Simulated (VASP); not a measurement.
# SF6 (Im-3m) in VASP: further runs

SF6 is run at these levels: PBEsol; tasks: relaxation of cell and atoms.

All numbers are computed with VASP 6.6.1; they aren't measurements. Logs are shortened: lines on timing, memory, paths and dates and some standing lists are left out, and cuts for length are marked.

## Step 1: The cell of the first run

The structure is cubic, space group Im-3m (No. 229). The conventional cell has a = 5.747 Å, b = 5.747 Å, c = 5.747 Å, α = 90.00°, β = 90.00°, γ = 90.00°. Within 2.1 Å of S (site symmetry m-3m) lie 6 F at 1.58 Å. Within 2.1 Å of F (site symmetry 4mm) lie 1 S at 1.58 Å.

## Step 2: Relaxation of cell and atoms, PBEsol

The input, INCAR:

```
PREC     = Accurate       # precision mode
ENCUT    = 910            # plane-wave cutoff, eV
EDIFF    = 1E-7           # SCF threshold, eV
ISMEAR   = 0              # smearing method
SIGMA    = 0.02           # smearing width, eV
LREAL    = F              # projectors in reciprocal space
LASPH    = T              # aspherical terms in the spheres
NELM     = 120            # most SCF steps
ALGO     = Normal         # electronic algorithm
ISIF     = 3              # what is computed and relaxed
LWAVE    = F              # write WAVECAR
LCHARG   = F              # write CHGCAR
GGA      = PS             # functional
IBRION   = 2              # ionic algorithm
NSW      = 100            # ionic steps
EDIFFG   = -0.005         # ionic threshold
GGA_COMPAT= F            
NELMIN   = 4
```

The input, KPOINTS:

```
Automatic mesh
0
Gamma
  6 6 6
```

The input, POSCAR:

```
SF6
1.0
   -2.8735047362      2.8735047362      2.8735047362
    2.8735047362     -2.8735047362      2.8735047362
    2.8735047362      2.8735047362     -2.8735047362
S F
1 6
Direct
    0.0000000000      0.0000000000      0.0000000000
    0.7256272100      0.7256272100      0.0000000000
    0.2743727900      0.2743727900      0.0000000000
    0.0000000000      0.2743727900      0.2743727900
    0.0000000000      0.7256272100      0.7256272100
    0.7256272100      0.0000000000      0.7256272100
    0.2743727900      0.0000000000      0.2743727900
```

Potentials or basis: VASP PAW PBE potentials, release 64 (S, F_h).

Launch:

```console
cat potpaw_PBE.64/S/POTCAR potpaw_PBE.64/F_h/POTCAR > POTCAR
mpirun -np 1 vasp_std > vasp.out
```

OUTCAR:

```text
PREC = Accurate
   ENCUT = 910
   EDIFF = 1E-7
   ISMEAR = 0
   LREAL = F
   LASPH = T
   NELM = 120
   ISIF = 3
   GGA = PS
   IBRION = 2
   NSW = 100
   EDIFFG = -0.005
   NELMIN = 4

 ion  position               nearest neighbor table
   1  0.000  0.000  0.000-   2 1.58   3 1.58   4 1.58   5 1.58   6 1.58   7 1.58
   2  0.726  0.726  0.000-   1 1.58
   3  0.274  0.274  0.000-   1 1.58
   4  0.000  0.274  0.274-   1 1.58
   5  0.000  0.726  0.726-   1 1.58
   6  0.726  0.000  0.726-   1 1.58
   7  0.274  0.000  0.274-   1 1.58

  LATTYP: Found a body centered cubic cell.
 ALAT       =     5.7470094724

  Lattice vectors:

 A1 = (  -2.8735047362,   2.8735047362,   2.8735047362)
 A2 = (   2.8735047362,  -2.8735047362,   2.8735047362)
 A3 = (   2.8735047362,   2.8735047362,  -2.8735047362)

Analysis of symmetry for initial positions (statically):
=====================================================================
 Subroutine PRICEL returns:
 Original cell was already a primitive cell.

 Routine SETGRP: Setting up the symmetry group for a
 body centered cubic supercell.

 Subroutine GETGRP returns: Found 48 space group operations
 (whereof 48 operations were pure point group operations)
 out of a pool of 48 trial point group operations.

The static configuration has the point symmetry O_h .

Analysis of symmetry for dynamics (positions and initial velocities):
=====================================================================
 Subroutine PRICEL returns:
 Original cell was already a primitive cell.

 Routine SETGRP: Setting up the symmetry group for a
 body centered cubic supercell.

 Subroutine GETGRP returns: Found 48 space group operations
 (whereof 48 operations were pure point group operations)
 out of a pool of 48 trial point group operations.

The dynamic configuration has the point symmetry O_h .

 Subroutine INISYM returns: Found 48 space group operations
 (whereof 48 operations are pure point group operations),
 and found     1 'primitive' translations

----------------------------------------------------------------------------------------

                                     Primitive cell

  volume of cell :      94.9065

  direct lattice vectors                    reciprocal lattice vectors
    -2.873504736  2.873504736  2.873504736     0.000000000  0.174003541  0.174003541
[... 76 lines left out ...]
   NGXF,Y,Z  is equivalent  to a cutoff of  33.40, 33.40, 33.40 a.u.
 SYSTEM =  unknown system
   PREC   = accura    normal or accurate (medium, high low for compatibility)
   ISTART =      0    job   : 0-new  1-cont  2-samecut
   ICHARG =      2    charge: 1-file 2-atom 10-const
   ISPIN  =      1    spin polarized calculation?
   LNONCOLLINEAR =      F non collinear calculations
   LSORBIT =      F    spin-orbit coupling
   LASPH  =      T    aspherical Exc in radial PAW
   ENCUT  =  910.0 eV  66.88 Ry    8.18 a.u.  12.24 12.24 12.24*2*pi/ulx,y,z
   NELM   =    120;   NELMIN=  4; NELMDL= -5     # of ELM steps
   EDIFF  = 0.1E-06   stopping-criterion for ELM
   LREAL  =      F    real-space projection
   EDIFFG = -.5E-02   stopping-criterion for IOM
   NSW    =    100    number of steps for IOM
   IBRION =      2    ionic relax: 0-MD 1-quasi-New 2-CG
   NFREE  =      1    steps in history (QN), initial steepest desc. (CG)
   ISIF   =      3    stress and relaxation
   ISYM   =      2    0-nonsym 1-usesym 2-fastsym
   POTIM  = 0.5000    time-step for ionic-motion
   TEBEG  =    0.0;   TEEND  =   0.0 temperature during run
   PSTRESS=    0.0 pullay stress
   NELECT =      48.0000    total number of electrons
   NUPDOWN=      -1.0000    fix difference up-down
   EMIN   =  10.00;   EMAX   =-10.00  energy-range for DOS
   EFERMI =   0.00;   METHOD = LEGACY
   ISMEAR =     0;   SIGMA  =   0.02  broadening in eV -4-tet -1-fermi 0-gaus
   EFERMI_NEDOS =   21; number of points for ismear=-14 and -15
   IALGO  =     38    algorithm
   IMIX   =      4    mixing-type and parameters
     AMIX     =   0.40;   BMIX     =  1.00
     AMIX_MAG =   1.60;   BMIX_MAG =  1.00
  volume/ion in A,a.u.               =      13.56        91.49
  Fermi-wavevector in a.u.,A,eV,Ry     =   1.304338  2.464841 23.147543  1.701296
  Thomas-Fermi vector in A             =   2.435280
   LORBIT       =      0    0 simple, 1 ext, 2 COOP (PROOUT), +10 PAW based schemes
   GGA     = PS    functional components
   LHFCALC =     F    Hartree Fock is set to
   AEXX    =    0.0000 exact exchange contribution
   IVDW    =     0    specifies the selected vdW correction
   LEPSILON=     F    determine dielectric tensor
   LRPA    =     F    only Hartree local field effects (RPA)
 conjugate gradient relaxation of ions
 non-spin polarized calculation
 Gauss-broadening in eV      SIGMA  =   0.02
  energy-cutoff  :      910.00
  volume of cell :       94.91
 maximum number of plane-waves:      5936
 NGX is ok and might be reduce to    50
   NGX = 25   NGY = 25   NGZ = 25

--------------------------------------- Ionic step        1  -------------------------------------------

 number of electron      48.0000005 magnetization

 Free energy of the ion-electron system (eV)
  ---------------------------------------------------
  ext. energy  EPLUGINS =         0.00000000
  ---------------------------------------------------
  free energy    TOTEN  =       -29.25072573 eV

  energy without entropy =      -29.25072573  energy(sigma->0) =      -29.25072573

------------------------ aborting loop because EDIFF is reached ----------------------------------------

  FORCE on cell =-STRESS in cart. coord.  units (eV):
  Direction    XX          YY          ZZ          XY          YZ          ZX
  --------------------------------------------------------------------------------------
  -------------------------------------------------------------------------------------
  Total        0.1894612      0.1894612      0.1894612     -0.0000000      0.0000000     -0.0000000
  in kB        3.1984165      3.1984165      3.1984165     -0.0000000      0.0000000     -0.0000000
  external PRESSURE =       3.1984165 kB  Pullay stress =       0.0000000 kB
[... 233 lines left out ...]
--------------------------------------- Ionic step        7  -------------------------------------------

 number of electron      47.9999994 magnetization

 Free energy of the ion-electron system (eV)
  ---------------------------------------------------
  ext. energy  EPLUGINS =         0.00000000
  ---------------------------------------------------
  free energy    TOTEN  =       -29.25203734 eV

  energy without entropy =      -29.25203734  energy(sigma->0) =      -29.25203734

 E-fermi :  -2.9962     XC(G=0):  -8.3474

 val. band max:       -3.1595625679   @ k =   0.0000   0.0000   0.0000
 cond. band min:       3.1728612752   @ k =   0.0000   0.0000   0.0000
 fundamental gap:      6.3324238431
 Fermi energy:        -2.9962498061

 k-point     1 :       0.0000    0.0000    0.0000
  band No.  band energies     occupation
      1     -28.6302      2.00000
      2     -25.3113      2.00000
      3     -25.3113      2.00000
      4     -25.3113      2.00000
      5     -24.0389      2.00000
      6     -24.0389      2.00000
[... 519 lines left out ...]
  FREE ENERGIE OF THE ION-ELECTRON SYSTEM (eV)
  ---------------------------------------------------
  free  energy   TOTEN  =       -29.2520373411 eV

  energy  without entropy=      -29.2520373411  energy(sigma->0) =      -29.25203734

 reached required accuracy - stopping structural energy minimisation
```

CONTCAR:

```text
SF6
   1.00000000000000
    -2.8865206852363481    2.8865206852363481    2.8865206852363481
     2.8865206852363481   -2.8865206852363481    2.8865206852363481
     2.8865206852363481    2.8865206852363481   -2.8865206852363481
  S               F
     1     6
Direct
     0.0000000000000000    0.0000000000000000    0.0000000000000000
     0.7268059980474285    0.7268059980474285    0.0000000000000000
     0.2731940019525717    0.2731940019525717    0.0000000000000000
     0.0000000000000000    0.2731940019525717    0.2731940019525717
     0.0000000000000000    0.7268059980474285    0.7268059980474285
     0.7268059980474285    0.0000000000000000    0.7268059980474285
     0.2731940019525717    0.0000000000000000    0.2731940019525717

  0.00000000E+00  0.00000000E+00  0.00000000E+00
  0.00000000E+00  0.00000000E+00  0.00000000E+00
  0.00000000E+00  0.00000000E+00  0.00000000E+00
  0.00000000E+00  0.00000000E+00  0.00000000E+00
  0.00000000E+00  0.00000000E+00  0.00000000E+00
  0.00000000E+00  0.00000000E+00  0.00000000E+00
  0.00000000E+00  0.00000000E+00  0.00000000E+00
```

Run time: 10 min. Hardware: 1 thread of AMD EPYC 7R43 (Zen 3), shared host; peak memory 0.36 GiB.

What came out:

- Free energy: -29.2520 eV
- Relaxed volume: 13.74 Å³/atom
- Relaxed cell: a = 5.000 Å, b = 5.000 Å, c = 5.000 Å, α = 109.47°, β = 109.47°, γ = 109.47°
- Space group after relaxing (to 0.1 Å): Im-3m (No. 229)
- Energy gained by relaxing: 0.2 meV/atom
- Ionic steps: 7
- Pressure after relaxing: 0.0 GPa
- Band gap on the k mesh: 6.33 eV

Step by step:
```csv
step,energy change (eV),largest force (eV/Å),pressure (GPa),volume (Å³)
1,0.0000,0.0017,0.32,94.91
2,-0.0002,0.0714,-0.13,95.28
3,-0.0003,0.0537,-0.01,95.18
4,-0.0006,0.0453,-0.01,95.34
5,-0.0012,0.0204,-0.01,95.83
6,-0.0009,0.0294,-0.01,96.80
7,-0.0013,0.0007,-0.01,96.20
```

Final structure:
```
S F
1.0
    -2.88652    2.88652    2.88652
     2.88652   -2.88652    2.88652
     2.88652    2.88652   -2.88652
S F
1 6
Direct
  0.00000 0.00000 0.00000
  0.72681 0.72681 0.00000
  0.27319 0.27319 0.00000
  0.00000 0.27319 0.27319
  0.00000 0.72681 0.72681
  0.72681 0.00000 0.72681
  0.27319 0.00000 0.27319
```

Levels at points of the mesh, in eV from the valence-band top:
```csv
k point,band 21,band 22,band 23,band 24,band 25,band 26,band 27,band 28
"(0.00, 0.00, 0.00)",-1.13,0.00,0.00,0.00,6.33,10.62,12.14,12.14
"(0.50, 0.00, 0.00)",-1.11,-0.18,-0.11,-0.09,7.29,11.09,11.34,12.19
"(0.50, 0.50, 0.50)",-1.09,-0.05,-0.05,-0.05,6.86,12.02,12.02,12.02
```

Caveat: the cutoff is under 1.25 times the usual one of these potentials, so pressure, stress and relaxed cells hold a basis-set (Pulay) error; this functional lacks dispersion, which holds the molecules together, so the pressure and a relaxed volume are unreliable; the PAW data sets were made with another functional, which shifts forces and pressure a little. A k mesh can miss the band edges.

## Step 3: Relaxation of cell and atoms, PBEsol

This run uses another cell than the first one, of 17.68 Å³/atom.

The input, INCAR:

```
SYSTEM = SF6
  ALGO = Normal
  EDIFF = 1E-7
  EDIFFG = -0.005
  ENCUT = 910
  GGA = PS
  GGA_COMPAT = .False.
  IBRION = 2
  ISIF = 3
  ISMEAR = 0
  LASPH = .True.
  LCHARG = .False.
  LREAL = .False.
  LWAVE = .False.
  NELM = 120
  NELMIN = 4
  NSW = 100
  PREC = Accurate
  SIGMA = 0.02
```

The input, KPOINTS:

```
k-points
0
Gamma
  6 6 6
  0 0 0
```

The input, POSCAR:

```
SF6
1.0
   -3.1393228966      3.1393228966      3.1393228966
    3.1393228966     -3.1393228966      3.1393228966
    3.1393228966      3.1393228966     -3.1393228966
S F
1 6
Direct
    0.0000000000      0.0000000000      0.0000000000
    0.7480465766      0.7480465766      0.0000000000
    0.2519534234      0.2519534234      0.0000000000
    0.0000000000      0.2519534234      0.2519534234
    0.0000000000      0.7480465766      0.7480465766
    0.7480465766      0.0000000000      0.7480465766
    0.2519534234      0.0000000000      0.2519534234
```

Potentials or basis: VASP PAW PBE potentials, release 64 (S, F_h).

Launch:

```console
cat potpaw_PBE.64/S/POTCAR potpaw_PBE.64/F_h/POTCAR > POTCAR
mpirun -np 1 vasp_std > vasp.out
```

It took 23 min on 1 thread of Intel Xeon Platinum 8259CL at 2.50GHz (Skylake/Cascade Lake), shared host; peak memory 0.46 GiB.

The run converged. Its results:

* Free energy: -29.3482 eV
* Relaxed volume: 15.97 Å³/atom
* Relaxed cell: a = 5.256 Å, b = 5.256 Å, c = 5.256 Å, α = 109.47°, β = 109.47°, γ = 109.47°
* Space group after relaxing (to 0.1 Å): Im-3m (No. 229)
* Energy gained by relaxing: 3.7 meV/atom
* Ionic steps: 10
* Pressure after relaxing: 0.0 GPa
* Band gap on the k mesh: 6.42 eV

The path:
```csv
step,energy change (eV),largest force (eV/Å),pressure (GPa),volume (Å³)
1,0.0000,0.0855,-1.10,123.76
2,0.0037,0.4118,1.11,121.59
3,-0.0036,0.1147,-0.21,122.86
4,-0.0072,0.1019,-0.20,122.01
5,-0.0160,0.0649,-0.16,119.49
6,-0.0249,0.0032,-0.13,114.56
7,-0.0260,0.0211,-0.13,112.51
8,-0.0261,0.0281,-0.14,111.94
9,-0.0215,0.2371,1.12,110.60
10,-0.0262,0.0014,0.00,111.79
```

Final structure:
```xyz
7
Lattice="-3.0347 3.0347 3.0347 3.0347 -3.0347 3.0347 3.0347 3.0347 -3.0347" Properties=species:S:1:pos:R:3 pbc="T T T"
S     3.0347   -3.0347    3.0347
F     0.0000    0.0000    4.4903
F     0.0000    0.0000    1.5790
F     1.5790    0.0000    0.0000
F     4.4903    0.0000    0.0000
F     3.0347    1.4556    3.0347
F     3.0347   -1.4556    3.0347
```

Levels at points of the mesh, in eV from the valence-band top:
```csv
k point,band 20,band 21,band 22,band 23,band 24,band 25,band 26,band 27,band 28
"(0.00, 0.00, 0.00)",-1.17,-1.17,0.00,0.00,0.00,6.42,10.29,12.02,12.02
"(0.50, 0.00, 0.00)",-1.11,-1.10,-0.10,-0.06,-0.05,7.19,10.87,11.35,11.99
"(0.50, 0.50, 0.50)",-1.07,-1.07,-0.03,-0.03,-0.03,6.94,11.94,11.94,11.94
```

Caveat: the cutoff is under 1.25 times the usual one of these potentials, so pressure, stress and relaxed cells hold a basis-set (Pulay) error; this functional lacks dispersion, which holds the molecules together, so the pressure and a relaxed volume are unreliable; the PAW data sets were made with another functional, which shifts forces and pressure a little.
